The cruder of two calculations of the MoSi₂ cell lands nearer to the measured one. With a coarse k mesh and a cutoff of 300 eV, PBE misses both lattice constants by 0.2 %. With twice the cutoff, twice as many mesh points along each axis and a fuller molybdenum dataset, it misses both by 0.4 %.

The measured cell comes from "Giant magnetoresistance, Fermi surface topology, Shoenberg effect and vanishing quantum oscillations in type-II Dirac semimetal candidates MoSi₂ and WSi₂" (2022, arXiv:2202.05362). Powder X-ray diffraction on Czochralski-grown material gave the two lattice constants of the tetragonal cell and the height z of silicon, its only free coordinate.

quantity, as the paper describes it  measured  unit  conditions  method                    source
a                                 3.20519   Å     –           powder X-ray diffraction  this paper
c                                 7.84461   Å     –           powder X-ray diffraction  this paper
internal coordinate: z of Si         0.33497   –     –           powder X-ray diffraction  this paper

The paper states no errors for these values, and the five decimals should not be taken as the accuracy. The deposited cell from which the calculations started has 3.20 and 7.86 Å, up to 0.2 % away, although the paper finds its own values very close to the literature. The paper also computed band structures with PBE, but at the measured lattice constants, so it offers no second theoretical cell.

The target is a mean miss of 0.5 % or less over a and c. That suffices because the calculation holds the nuclei still, while zero-point and thermal motion lengthen a real lattice at room temperature by roughly 0.1 to 0.5 %, a recalled range for solids in general. A closer match would say little more about the functional. One rule is set beforehand: the coarse run is deliberately crude and cannot end the climb, even if it meets the target.

Lattice constants are ground-state properties, for which a gradient-corrected functional such as PBE is a reasonable start. The first rung, run like all the others with VASP 6.6.1, is meant to find the right region with little work. It gives a = 3.213 Å and c = 7.861 Å, a mean miss of 0.2 %. This meets the target, but the rule sends us on. The next rung should remove what is doubtful here: the 8×8×8 mesh in a semimetal with small Fermi pockets, the low cutoff, and a molybdenum dataset that treats fewer electrons as valence.

The second rung uses a 16×16×16 mesh, 600 eV and the dataset Mo_sv, which adds semicore electrons. In the input below, ISIF = 3 lets cell and atoms relax together. The cell is read from the lattice vectors in the output: a is twice 1.608975 Å, c twice 3.936437 Å.

Input:

    === INCAR ===
    PREC = Accurate ; ENCUT = 600
    EDIFF = 1E-7 ; ISMEAR = 1
    SIGMA = 0.1 ; LREAL = F
    LASPH = T ; NELM = 80
    ALGO = Normal ; ISIF = 3
    LWAVE = F ; LCHARG = F
    GGA = PE ; IBRION = 2
    NSW = 90 ; EDIFFG = -0.005
    === KPOINTS ===
    Automatic mesh
    0
    Gamma
      16 16 16
    === POSCAR ===
    Si2Mo
    1.0
       -1.6086395844      1.6086395844      3.9377631769
        1.6086395844     -1.6086395844      3.9377631769
        1.6086395844      1.6086395844     -3.9377631769
      Si              Mo
         2     1
    Direct
         0.3351327482687013    0.3351327482687013    0.0000000000000000
         0.6648672517312986    0.6648672517312986    0.0000000000000000
         1.0000000000000000    1.0000000000000000    1.0000000000000000
    === PAW datasets ===
    Si Mo_sv (PBE set)
    [the cell comes from an earlier relaxation]

Command:

    mpirun -np 1 vasp_std > vasp.out

Output ([...] marks what is left out):

    --- OSZICAR ---
       1 F= -.23261392E+02 E0= -.23261294E+02  d E =-.232614E+02
       2 F= -.23261396E+02 E0= -.23261299E+02  d E =-.382505E-05
    --- OUTCAR ---
     Subroutine INISYM returns: Found 16 space group operations
     Found    349 irreducible k-points:
    [...]
      in kB       -0.2993528     -0.2993528      0.4019248      0.0000000      0.0000000      0.0000000
      external PRESSURE =      -0.0655936 kB  Pullay stress =       0.0000000 kB
    [...]
     VOLUME and BASIS-vectors are now :
      energy-cutoff  :      600.00
      volume of cell :       40.76
          direct lattice vectors                 reciprocal lattice vectors
        -1.608975136  1.608975136  3.936436910     0.000000000  0.310756822  0.127018421
         1.608975136 -1.608975136  3.936436910     0.310756822  0.000000000  0.127018421
         1.608975136  1.608975136 -3.936436910     0.310756822  0.310756822  0.000000000
    [...]
     POSITION                                       TOTAL-FORCE (eV/Angst)
          0.00000      0.00000      2.63828         0.000000      0.000000     -0.000713
          1.60898      1.60898      1.29816        -0.000000     -0.000000      0.000713
          1.60898      1.60898     -3.93644         0.000000      0.000000     -0.000000
    [...]
      FREE ENERGIE OF THE ION-ELECTRON SYSTEM (eV)
      free  energy   TOTEN  =       -23.2613955739 eV
      energy  without entropy=      -23.2611063455  energy(sigma->0) =      -23.26129916
    [...]
     reached required accuracy - stopping structural energy minimisation
    [...]

It took 2.7 min of wall time (2.7 min of CPU time) on 1 MPI rank of Intel Xeon 6975P-C (Granite Rapids), shared host; peak memory 0.41 GiB.

The line "reached required accuracy" shows that the relaxation ended properly, and the remaining pressure of −0.07 kB is far too small to matter in so stiff a solid. The smearing is harmless too: the energies with and without the entropy term differ by only 0.3 meV.

quantity                level                       computed  measured  computed − measured  CPU time in min (processor)
lattice constant a (Å)  PBE, coarse k mesh, 300 eV  3.213     3.20519   +0.007 (+0.2 %)      –
                        PBE                         3.218               +0.013 (+0.4 %)      –
lattice constant c (Å)  PBE, coarse k mesh, 300 eV  7.861     7.84461   +0.016 (+0.2 %)      –
                        PBE                         7.873               +0.028 (+0.4 %)      –
Si position z           PBE, coarse k mesh, 300 eV  0.3352    0.33497   +0.0002              1.3 (EPYC 7R13)
                        PBE                         0.3351              +0.0001              9.2 (Xeon 6975P)

PBE meets the target with a mean miss of 0.4 %, and the climb stops here. The error is almost a pure change of scale, since c/a is 2.447 in both calculation and experiment. Silicon sits about 0.0001 from the measured z, which is roughly 0.001 Å along c. That is probably finer than X-rays can place a light atom beside molybdenum. The relaxation did have to find this position, for the starting structure had z = 0.3330.

Is the agreement earned? Only in part. A cell with static nuclei ought to come out shorter than the measured one, yet PBE comes out longer. The paper does not state the temperature of the diffraction measurement. If it was room temperature, as is usual, the missing expansion hides some of the functional's error. For a stiff silicide the lower part of the range is the likelier, which would put PBE's own error at some 0.5 to 0.7 %, at or just beyond the target. The sign is the one expected of PBE, which tends to make solids slightly too large. Defects are a weaker suspect: the paper allows for some doping and dislocations from the growth, but the crystal's residual resistivity ratio of 193 speaks against disorder large enough to shift the cell by tenths of a percent.

The coarse run adds a second cancellation, and its input shows where to look.

The input:

    === INCAR ===
    PREC = Accurate
    ENCUT = 300
    EDIFF = 1E-7
    ISMEAR = 1
    SIGMA = 0.1
    LREAL = False
    LASPH = True
    NELM = 80
    ALGO = Normal
    ISIF = 3
    LWAVE = False
    LCHARG = False
    GGA = PE
    IBRION = 2
    NSW = 90
    EDIFFG = -0.005
    === KPOINTS ===
    regular mesh
    0
    Gamma
      8 8 8
    === POSCAR ===
    Si2Mo
    1.0
       -1.6062825300      1.6062825300      3.9304832848
        1.6062825300     -1.6062825300      3.9304832848
        1.6062825300      1.6062825300     -3.9304832848
      Si              Mo
         2     1
    Direct
         0.3351785547002852    0.3351785547002852    0.0000000000000000
         0.6648214452997149    0.6648214452997149    0.0000000000000000
         0.0000000000000000    0.0000000000000000    0.0000000000000000
    === PAW datasets ===
    Si Mo (PBE set)
    [the cell comes from an earlier relaxation]

Run as:

    mpirun -np 1 vasp_std > vasp.out

What it prints ([...] marks what is left out):

    --- OSZICAR ---
    N       E                     dE             d eps       ncg     rms          rms(c)
    [...]
    DAV:  13    -0.232991394039E+02    0.63928E-06   -0.28898E-07  1441   0.366E-03    0.193E-03
    DAV:  14    -0.232991393216E+02    0.82248E-07   -0.14332E-08   790   0.103E-03
       1 F= -.23299139E+02 E0= -.23299040E+02  d E =-.232991E+02
    --- OUTCAR ---
     Subroutine INISYM returns: Found 16 space group operations
     Found     59 irreducible k-points:
    [...]
      in kB        0.0704567      0.0704567      0.0745785      0.0000000      0.0000000      0.0000000
      external PRESSURE =       0.0718306 kB  Pullay stress =       0.0000000 kB
    [...]
     VOLUME and BASIS-vectors are now :
      energy-cutoff  :      300.00
      volume of cell :       40.56
          direct lattice vectors                 reciprocal lattice vectors
        -1.606282530  1.606282530  3.930483285     0.000000000  0.311277743  0.127210820
         1.606282530 -1.606282530  3.930483285     0.311277743  0.000000000  0.127210820
         1.606282530  1.606282530 -3.930483285     0.311277743  0.311277743  0.000000000
    [...]
     POSITION                                       TOTAL-FORCE (eV/Angst)
          0.00000      0.00000      2.63483         0.000000      0.000000     -0.000896
          0.00000      0.00000      5.22614        -0.000000     -0.000000      0.000896
          0.00000      0.00000      0.00000         0.000000      0.000000      0.000000
    [...]
      FREE ENERGIE OF THE ION-ELECTRON SYSTEM (eV)
      free  energy   TOTEN  =       -23.2991393216 eV
      energy  without entropy=      -23.2988409814  energy(sigma->0) =      -23.29903987
    [...]
     reached required accuracy - stopping structural energy minimisation
    [...]

Time: 22 s of wall time (21 s of CPU time) on 1 MPI rank of AMD EPYC 7R13 (Zen 3), shared host; peak memory 0.13 GiB.

Its pressure is also close to zero, so the smaller cell is not an unfinished relaxation. The "Pullay stress" of zero on the same line is no reassurance, because it repeats a setting and does not measure the error of the basis. In theory, too low a cutoff distorts the stress so that the cell relaxes to too small a volume, which fits the sign. Mesh and dataset changed at the same time, however. A run with the plain Mo dataset at 600 eV and the dense mesh would isolate the share of the dataset, and another at 300 eV with that dataset and mesh would then split cutoff from mesh.

Five other levels, four functionals and PBE with a dispersion correction, were run with the dense mesh and 600 eV, and none lacks a row. A relaxation with LDA was planned but did not finish in time.

quantity                level       computed  measured  computed − measured  CPU time in min (processor)
lattice constant a (Å)  PBE+D3(BJ)  3.179     3.20519   −0.026 (−0.8 %)      –
                        PBEsol      3.192               −0.013 (−0.4 %)      –
                        r2SCAN      3.204               −0.001 (0.0 %)       –
                        RPBE        3.230               +0.025 (+0.8 %)      –
                        AM05        3.182               −0.023 (−0.7 %)      –
lattice constant c (Å)  PBE+D3(BJ)  7.798     7.84461   −0.047 (−0.6 %)      –
                        PBEsol      7.824               −0.020 (−0.3 %)      –
                        r2SCAN      7.821               −0.023 (−0.3 %)      –
                        RPBE        7.901               +0.056 (+0.7 %)      –
                        AM05        7.812               −0.033 (−0.4 %)      –
Si position z           PBE+D3(BJ)  0.3346    0.33497   −0.0004              29 (Xeon 8488C)
                        PBEsol      0.3351              +0.0001              18 (EPYC 9R45)
                        r2SCAN      0.3353              +0.0003              74 (Xeon 8488C)
                        RPBE        0.3350              +0.0001              9.7 (Xeon 6975P)
                        AM05        0.3348              −0.0002              23 (Xeon 8488C)

PBEsol and r2SCAN would also have met the target. Both lie at or below the measured lengths, where a static cell belongs, and the thermal allowance is too wide to rank them. RPBE is too long by 0.7 to 0.8 %, and expansion would only widen that gap. AM05 misses the target narrowly on the short side, where the missing expansion would account for part of the gap.

Adding the D3(BJ) dispersion correction to PBE turns an excess of 0.4 % into a shortfall of 0.8 % in a and 0.6 % in c. The paper describes the structure as layered, but the Si–Si contact along c is only 2.596 Å in PBE, a chemical bond and not a van der Waals gap.

4 further measured values of the paper are not compared: no like quantity was computed, the conditions lie outside the computed range, the units could not be converted, or the value follows from others.
